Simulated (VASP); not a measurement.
# BaWO4: input slips in a band-gap run and what they do

Aim: see how common mistakes in a band-structure run show up, on BaWO4. The starting structure is a cell with measured lattice constants from the literature and the atomic positions of a computed structure of the Materials Project. The atoms were first relaxed with LDA in that cell, in a run that isn't shown, and the relaxed structure is the one below.

Calculated with VASP 6.6.1; Kohn-Sham DFT with plane waves and PAW; LDA.

## 1. The starting structure

It takes space group I4_1/a (No. 88, tetragonal). The conventional cell has a = 5.630 Å, b = 5.630 Å, c = 12.750 Å, α = 90.00°, β = 90.00°, γ = 90.00°. Nearest to W lie 4 O at 1.79 Å. Ba has 8 O at 2.75 to 2.78 Å nearest. O has 1 W at 1.79 Å and 2 Ba at 2.75 to 2.78 Å nearest. Farther neighbours and most contacts between anions are not listed.

Structure file:

```cif
data_structure
_symmetry_space_group_name_H-M 'P 1'
_symmetry_Int_Tables_number 1
_cell_length_a 7.5159
_cell_length_b 7.5159
_cell_length_c 7.5159
_cell_angle_alpha 136.008
_cell_angle_beta 136.008
_cell_angle_gamma 63.967
_cell_volume 202.07
loop_
_atom_site_label
_atom_site_type_symbol
_atom_site_fract_x
_atom_site_fract_y
_atom_site_fract_z
_atom_site_occupancy
W1 W 0.00000 0.00000 0.00000 1
W2 W 0.75000 0.25000 0.50000 1
Ba3 Ba 0.50000 0.50000 0.00000 1
Ba4 Ba 0.25000 0.75000 0.50000 1
O5 O 0.59748 0.20298 0.14300 1
O6 O 0.79702 0.94002 0.39450 1
O7 O 0.95298 0.30998 0.10550 1
O8 O 0.20448 0.84748 0.89450 1
O9 O 0.54552 0.40252 0.60550 1
O10 O 0.05998 0.45448 0.85700 1
O11 O 0.69002 0.79552 0.64300 1
O12 O 0.15252 0.04702 0.35700 1
```

## 2. Reference bands

Contents of INCAR:

```
SYSTEM = BaWO4
PREC = Accurate
ENCUT = 460
EDIFF = 1E-06
NELM = 100
ISMEAR = 0
SIGMA = 0.03
LREAL = .FALSE.
ALGO = Normal
GGA = CA
NBANDS = 68
LASPH = .TRUE.
LORBIT = 11
LWAVE = .FALSE.
LCHARG = .FALSE.
KPAR = 16
```

Contents of POSCAR:

```
BaWO4
1.0
   -2.8150000000      2.8150000000      6.3750000000
    2.8150000000     -2.8150000000      6.3750000000
    2.8150000000      2.8150000000     -6.3750000000
W Ba O
2 2 8
Direct
    0.0000000000      0.0000000000      0.0000000000
    0.7500000000      0.2500000000      0.5000000000
    0.5000000000      0.5000000000      0.0000000000
    0.2500000000      0.7500000000      0.5000000000
    0.5974793108      0.2029774943      0.1430022771
    0.7970225057      0.9400247827      0.3945018165
    0.9529774943      0.3099752173      0.1054981835
    0.2044770338      0.8474793108      0.8945018165
    0.5455229662      0.4025206892      0.6054981835
    0.0599752173      0.4544770338      0.8569977229
    0.6900247827      0.7955229662      0.6430022771
    0.1525206892      0.0470225057      0.3569977229
```

Contents of KPOINTS:

```
Automatic mesh
0
Gamma
6 6 6
0 0 0
```

Contents of KPOINTS_OPT:

```
Line mode
8
Line-mode
Reciprocal
  0.00000000   0.00000000   0.00000000 GAMMA
  0.00000000   0.00000000   0.50000000 X

  0.00000000   0.00000000   0.50000000 X
 -0.09749143   0.09749143   0.50000000 Y

 -0.09749143   0.09749143   0.50000000 Y
 -0.29874571   0.29874571   0.29874571 S

 -0.29874571   0.29874571   0.29874571 S
  0.00000000   0.00000000   0.00000000 GAMMA

  0.00000000   0.00000000   0.00000000 GAMMA
  0.50000000   0.50000000  -0.50000000 Z

  0.50000000   0.50000000  -0.50000000 Z
  0.29874571   0.70125429  -0.29874571 S1

  0.29874571   0.70125429  -0.29874571 S1
  0.00000000   0.50000000   0.00000000 N

  0.00000000   0.50000000   0.00000000 N
  0.25000000   0.25000000   0.25000000 P

  0.25000000   0.25000000   0.25000000 P
  0.50000000   0.50000000  -0.09749143 Y1

  0.50000000   0.50000000  -0.09749143 Y1
  0.50000000   0.50000000  -0.50000000 Z

  0.00000000   0.00000000   0.50000000 X
  0.25000000   0.25000000   0.25000000 P
```

PAW data sets: W, Ba_sv and O (LDA family, release 64).

On the command line:

```
> mpirun -np 16 vasp_std
```

The program printed:

```text
[banner, memory and clock lines left out]
running   16 mpi-ranks, on    1 nodes
 distrk:  each k-point on    1 cores,   16 groups
 distr:  one band on    1 cores,    1 groups

 POSCAR found type information on POSCAR W BaO
 POSCAR found :  3 types and      12 ions
|                                                                             |
|           W    W    AA    RRRRR   N    N  II  N    N   GGGG   !!!           |
|           W    W   A  A   R    R  NN   N  II  NN   N  G    G  !!!           |
|           W    W  A    A  R    R  N N  N  II  N N  N  G       !!!           |
|           W WW W  AAAAAA  RRRRR   N  N N  II  N  N N  G  GGG   !            |
|           WW  WW  A    A  R   R   N   NN  II  N   NN  G    G                |
|           W    W  A    A  R    R  N    N  II  N    N   GGGG   !!!           |
|                                                                             |
|     For optimal performance we recommend to set                             |
|       NCORE = 2 up to number-of-cores-per-socket                            |
|     NCORE specifies how many cores store one orbital (NPAR=cpu/NCORE).      |
|     This setting can greatly improve the performance of VASP for DFT.       |
|     The default, NCORE=1 might be grossly inefficient on modern             |
|     multi-core architectures or massively parallel machines. Do your        |
|     Unfortunately you need to use the default for GW and RPA                |
|     calculations (for HF NCORE is supported but not extensively tested      |
|     yet).                                                                   |
|                                                                             |

 LDA part: xc-table for (Slater(with rela. corr.)+CA(PZ))
 , standard interpolation
 POSCAR, INCAR and KPOINTS ok, starting setup
 FFT: planning ... GRIDC
 FFT: planning ... GRID_SOFT
 FFT: planning ... GRID
 WAVECAR not read
 entering main loop
       N       E                     dE             d eps       ncg     rms          rms(c)
DAV:   1     0.419018773954E+03    0.41902E+03   -0.36466E+04  4976   0.982E+02
DAV:   2    -0.100155784626E+03   -0.51917E+03   -0.49484E+03  6428   0.254E+02
DAV:   3    -0.131248575272E+03   -0.31093E+02   -0.30782E+02  5840   0.615E+01
DAV:   4    -0.131922381759E+03   -0.67381E+00   -0.67189E+00  7196   0.764E+00
DAV:   5    -0.131926927359E+03   -0.45456E-02   -0.45449E-02  5800   0.664E-01    0.813E+01
DAV:   6    -0.111987962074E+03    0.19939E+02   -0.71344E+01  5948   0.329E+01    0.181E+01
DAV:   7    -0.110398564701E+03    0.15894E+01   -0.12205E+01  5772   0.157E+01    0.268E+01
DAV:   8    -0.110014017925E+03    0.38455E+00   -0.14582E+00  5980   0.627E+00    0.132E+01
DAV:   9    -0.109787079368E+03    0.22694E+00   -0.19179E-01  5912   0.254E+00    0.774E-01
DAV:  10    -0.109782453886E+03    0.46255E-02   -0.33899E-02  5944   0.606E-01    0.556E-01
DAV:  11    -0.109781338634E+03    0.11153E-02   -0.22372E-03  5928   0.194E-01    0.454E-01
DAV:  12    -0.109781325764E+03    0.12870E-04   -0.22035E-04  5788   0.756E-02    0.244E-02
DAV:  13    -0.109781328348E+03   -0.25837E-05   -0.26737E-05  5576   0.166E-02    0.185E-02
DAV:  14    -0.109781328604E+03   -0.25576E-06   -0.30739E-06  4688   0.727E-03
   1 F= -.10978133E+03 E0= -.10978133E+03  d E =-.172981E-22
 Start KPOINTS_OPT (optional k-point list driver)
k-point batch [1-36\88]
       N       E                     dE             ncg
DAV:   1    -0.171462997978E+04   -0.45706E+05     4904
DAV:   2    -0.192160160726E+05   -0.17501E+05     6296
DAV:   3    -0.203404280330E+05   -0.11244E+04     5736
DAV:   4    -0.203653420794E+05   -0.24914E+02     7244
DAV:   5    -0.203654861380E+05   -0.14406E+00     5840
DAV:   6    -0.203654899664E+05   -0.38284E-02     6320
DAV:   7    -0.203654900559E+05   -0.89486E-04     5700
DAV:   8    -0.203654900590E+05   -0.30337E-05     4216
DAV:   9    -0.203654900592E+05   -0.21262E-06     3356
[...]
k-point batch [73-88\88]
       N       E                     dE             ncg
DAV:   1     0.335117549361E+05   -0.27040E+05     2192
DAV:   2     0.256801286215E+05   -0.78316E+04     2808
DAV:   3     0.251789828446E+05   -0.50115E+03     2528
DAV:   4     0.251678791761E+05   -0.11104E+02     3232
DAV:   5     0.251678050437E+05   -0.74132E-01     2520
DAV:   6     0.251678029081E+05   -0.21356E-02     2756
DAV:   7     0.251678028747E+05   -0.33392E-04     2464
DAV:   8     0.251678028737E+05   -0.10427E-05     1892
DAV:   9     0.251678028736E+05   -0.81964E-07     1404
```

Run time: 5.4 min. Hardware: 16 MPI ranks of Intel Xeon Platinum 8259CL at 2.50GHz (Skylake/Cascade Lake), shared host; peak memory 12 GiB; 58 min of CPU time.

The logs omit lines about the potential files and the build; timing stands in the text.

OUTCAR, selected parts (step 2):

```text
ion  position               nearest neighbor table
   1  0.000  0.000  0.000-  12 1.79   7 1.79   8 1.79  11 1.79   3 3.98   3 3.98   3 3.98   3 3.98

  LATTYP: Found a body centered tetragonal cell.
 ALAT       =     5.6300000000
 C/A-ratio  =     2.2646536412

 Subroutine GETGRP returns: Found  8 space group operations
 (whereof  4 operations were pure point group operations)

The static configuration has the point symmetry S_4 .
 The point group associated with its full space group is C_4h.

 Found     36 irreducible k-points:

   k-points           NKPTS =     36   k-points in BZ     NKDIM =     36   number of bands    NBANDS=     68

   dimension x,y,z NGX =    54 NGY =   54 NGZ =   54
   dimension x,y,z NGXF=   108 NGYF=  108 NGZF=  108

   ENCUT  =  460.0 eV  33.81 Ry    5.81 a.u.  13.14 13.14 13.14*2*pi/ulx,y,z

   NELECT =      80.0000    total number of electrons

 k-points in reciprocal lattice and weights: Automatic mesh
   0.00000000  0.00000000  0.00000000       0.005
   0.16666667 -0.00000000  0.00000000       0.037
   0.33333333  0.00000000  0.00000000       0.037
   0.50000000 -0.00000000  0.00000000       0.019
   0.16666667  0.16666667  0.00000000       0.037
   0.33333333  0.16666667  0.00000000       0.037
  -0.33333333 -0.16666667  0.50000000       0.037
   0.50000000  0.16666667  0.00000000       0.037
   0.50000000 -0.16666667 -0.33333333       0.037
[...]
-0.33333333 -0.33333333  0.33333333       0.009
   0.50000000  0.50000000  0.50000000       0.005

 average (electrostatic) potential at core
       1 -45.3574       2 -45.3574       3 -35.6278       4 -35.6278       5 -74.3409
       6 -74.3409       7 -74.3409       8 -74.3409       9 -74.3409      10 -74.3409
      11 -74.3409      12 -74.3409

 E-fermi :   0.0421

 k-point     1 :       0.0000    0.0000    0.0000
  band No.  band energies     occupation
    ...
     36      -0.6437      2.00000
     37      -0.6437      2.00000
     38      -0.4165      2.00000
     39      -0.1562      2.00000
     40      -0.1562      2.00000
     41       4.4701      0.00000
     42       4.6718      0.00000
     43       4.9118      0.00000
     44       5.0435      0.00000
     45       5.1288      0.00000
    ...

 k-point     2 :       0.1667   -0.0000    0.0000
  band No.  band energies     occupation
    ...
     36      -0.7086      2.00000
     37      -0.6430      2.00000
     38      -0.4238      2.00000
     39      -0.2293      2.00000
     40      -0.1916      2.00000
     41       4.5392      0.00000
     42       4.6876      0.00000
     43       4.9188      0.00000
     44       5.0479      0.00000
     45       5.3960      0.00000
    ...

 k-point     3 :       0.3333    0.0000    0.0000
  band No.  band energies     occupation
    ...
     36      -0.6757      2.00000
     37      -0.5999      2.00000
     38      -0.5345      2.00000
     39      -0.3545      2.00000
     40      -0.2399      2.00000
     41       4.6689      0.00000
     42       4.7979      0.00000
     43       4.8662      0.00000
     44       5.0185      0.00000
     45       5.8733      0.00000
    ...

  Total       -4.4499988     -4.4499988     -5.1931077      0.0000000      0.0000000      0.0000000
  in kB      -35.2836491    -35.2836491    -41.1756942      0.0000002      0.0000000      0.0000000
  external PRESSURE =     -37.2476642 kB  Pullay stress =       0.0000000 kB

  energy-cutoff  :      460.00
  volume of cell :      202.07
      direct lattice vectors                 reciprocal lattice vectors
    -2.815000000  2.815000000  6.375000000     0.000000000  0.177619893  0.078431373
     2.815000000 -2.815000000  6.375000000     0.177619893  0.000000000  0.078431373
     2.815000000  2.815000000 -6.375000000     0.177619893  0.177619893  0.000000000

 POSITION                                       TOTAL-FORCE (eV/Angst)
 -----------------------------------------------------------------------------------
      0.00000      0.00000      0.00000         0.000000     -0.000000     -0.000000
     -0.00000      2.81500      3.18750        -0.000000      0.000000     -0.000000
      0.00000      0.00000      6.37500        -0.000000     -0.000000     -0.000000
      2.81500     -0.00000      3.18750         0.000000     -0.000000     -0.000000
     -0.70797      1.51307      4.19127        -0.004176     -0.008524     -0.017006
      1.51307      0.70797      8.55873        -0.008524      0.004176      0.017006
     -1.51307      2.10703      7.37877         0.008524     -0.004176     -0.017006
      4.32807      0.70797      1.00377        -0.008524      0.004176     -0.017006
      1.30193      2.10703      2.18373         0.008524     -0.004176      0.017006
      3.52297      1.30193     -2.18373         0.004176      0.008524     -0.017006
      2.10703      1.51307      5.37123        -0.004176     -0.008524      0.017006
      0.70797      1.30193     -1.00377         0.004176      0.008524      0.017006
 -----------------------------------------------------------------------------------
    total drift:                               -0.000000     -0.000000      0.000000

  FREE ENERGIE OF THE ION-ELECTRON SYSTEM (eV)
  ---------------------------------------------------
  free  energy   TOTEN  =      -109.7813286035 eV

  energy  without entropy=     -109.7813286035  energy(sigma->0) =     -109.78132860

 total charge
# of ion       s       p       d       tot
------------------------------------------
    1        0.798   1.016   4.588   6.402
    2        0.798   1.016   4.588   6.402
    3        1.996   5.625   0.237   7.858
    4        1.996   5.625   0.237   7.858
    5        1.572   3.433   0.000   5.004
    6        1.572   3.433   0.000   5.004
    7        1.572   3.433   0.000   5.004
    8        1.572   3.433   0.000   5.004
    9        1.572   3.433   0.000   5.004
   10        1.572   3.433   0.000   5.004
   11        1.572   3.433   0.000   5.004
   12        1.572   3.433   0.000   5.004
--------------------------------------------------
tot         18.161  40.741   9.652  68.553

[... 3 further parts left out ...]
```

Spin-orbit coupling is off here; with elements this heavy it can split and shift levels by tenths of an eV. At this level the cell is under a tension of 3.7 GPa, so at these settings it is away from equilibrium. The data set W keeps the semicore shell frozen, which is cheaper and a little less accurate.

The reference gap is 4.591 eV.

## 3. Bands with too few electronic steps

A slip made on purpose: too few electronic steps. Against step 2 the input has NELM = 4.

INCAR: that of step 2 with these lines changed.

```diff
@@ -4,3 +4,3 @@
 EDIFF = 1E-06
-NELM = 100
+NELM = 4
 ISMEAR = 0
```

POSCAR is that of step 2.

KPOINTS is that of step 2.

KPOINTS_OPT is that of step 2.

On the command line:

```
> mpirun -np 16 vasp_std
```

The program printed:

```text
[banner, memory and clock lines left out]
running   16 mpi-ranks, on    1 nodes
[...]
[... a notice as in an earlier step ...]

 LDA part: xc-table for (Slater(with rela. corr.)+CA(PZ))
 , standard interpolation
 POSCAR, INCAR and KPOINTS ok, starting setup
[...]
entering main loop
       N       E                     dE             d eps       ncg     rms          rms(c)
[... 4 cycles as in an earlier step ...]
|                                                                             |
|           W    W    AA    RRRRR   N    N  II  N    N   GGGG   !!!           |
|           W    W   A  A   R    R  NN   N  II  NN   N  G    G  !!!           |
|           W    W  A    A  R    R  N N  N  II  N N  N  G       !!!           |
|           W WW W  AAAAAA  RRRRR   N  N N  II  N  N N  G  GGG   !            |
|           WW  WW  A    A  R   R   N   NN  II  N   NN  G    G                |
|           W    W  A    A  R    R  N    N  II  N    N   GGGG   !!!           |
|                                                                             |
|     The electronic self-consistency was not achieved in the given           |
|     number of steps (NELM). The forces and other quantities evaluated       |
|     might not be reliable so examine the results carefully. If you find     |
|     spurious results, we suggest increasing NELM, if you were close to      |
|     convergence or switching to a different ALGO or adjusting the           |
|     density mixing parameters otherwise.                                    |
|                                                                             |

   1 F= -.13192238E+03 E0= -.13192238E+03  d E =-.213339E-13
 Start KPOINTS_OPT (optional k-point list driver)
k-point batch [1-36\88]
       N       E                     dE             ncg
DAV:   1    -0.131710435186E+04   -0.45308E+05     4904
DAV:   2    -0.185062200283E+05   -0.17189E+05     6264
DAV:   3    -0.196122205543E+05   -0.11060E+04     5696
DAV:   4    -0.196370484986E+05   -0.24828E+02     7192
[...]
k-point batch [73-88\88]
       N       E                     dE             ncg
DAV:   1     0.336937241276E+05   -0.26858E+05     2192
DAV:   2     0.259938182845E+05   -0.76999E+04     2816
DAV:   3     0.255029337880E+05   -0.49088E+03     2560
DAV:   4     0.254919397774E+05   -0.10994E+02     3232
```

The job ended after 69 s (16 MPI ranks; peak memory 11 GiB).

From OUTCAR (step 3):

```text
  Total      185.5294024    185.5294024    173.8492396     -0.0000000     -0.0000000      0.0000000
  in kB     1471.0463249   1471.0463249   1378.4353407     -0.0000003     -0.0000000      0.0000000
  external PRESSURE =    1440.1759968 kB  Pullay stress =       0.0000000 kB

 POSITION                                       TOTAL-FORCE (eV/Angst)
 -----------------------------------------------------------------------------------
      0.00000      0.00000      0.00000         0.000000      0.000000      0.000000
     -0.00000      2.81500      3.18750         0.000000     -0.000000     -0.000000
      0.00000      0.00000      6.37500         0.000000      0.000000      0.000000
      2.81500     -0.00000      3.18750         0.000000     -0.000000     -0.000000
     -0.70797      1.51307      4.19127        -1.295482     -2.716923      1.635884
      1.51307      0.70797      8.55873        -2.716923      1.295482     -1.635884
     -1.51307      2.10703      7.37877         2.716923     -1.295482      1.635884
      4.32807      0.70797      1.00377        -2.716923      1.295482      1.635884
      1.30193      2.10703      2.18373         2.716923     -1.295482     -1.635884
      3.52297      1.30193     -2.18373         1.295482      2.716923      1.635884
      2.10703      1.51307      5.37123        -1.295482     -2.716923     -1.635884
      0.70797      1.30193     -1.00377         1.295482      2.716923     -1.635884
 -----------------------------------------------------------------------------------
    total drift:                               -0.000000     -0.000000      0.000000

  FREE ENERGIE OF THE ION-ELECTRON SYSTEM (eV)
  ---------------------------------------------------
  free  energy   TOTEN  =      -131.9223817585 eV

  energy  without entropy=     -131.9223817585  energy(sigma->0) =     -131.92238176

[... 2 parts as in an earlier step ...]

[... 1 further part left out ...]
[key lines of the parts left out:]
E-fermi :  -2.5980
```

The electronic loop didn't reach EDIFF within its 4 cycles (NELM).

[end of part 1 of 2]

[Lines on the potential files, build, host, timing and source positions are cut from VASP's logs without a mark.]

[Logs are printed without paths, hosts, clocks, repeated set-up lines and the standing remarks that a program may print on its own settings, such as how far it seeks lower states.]

[Hosts, paths, dates, database ids (printed as entryN), source tags and the programs' standing remarks are cut or masked in the printed files.]
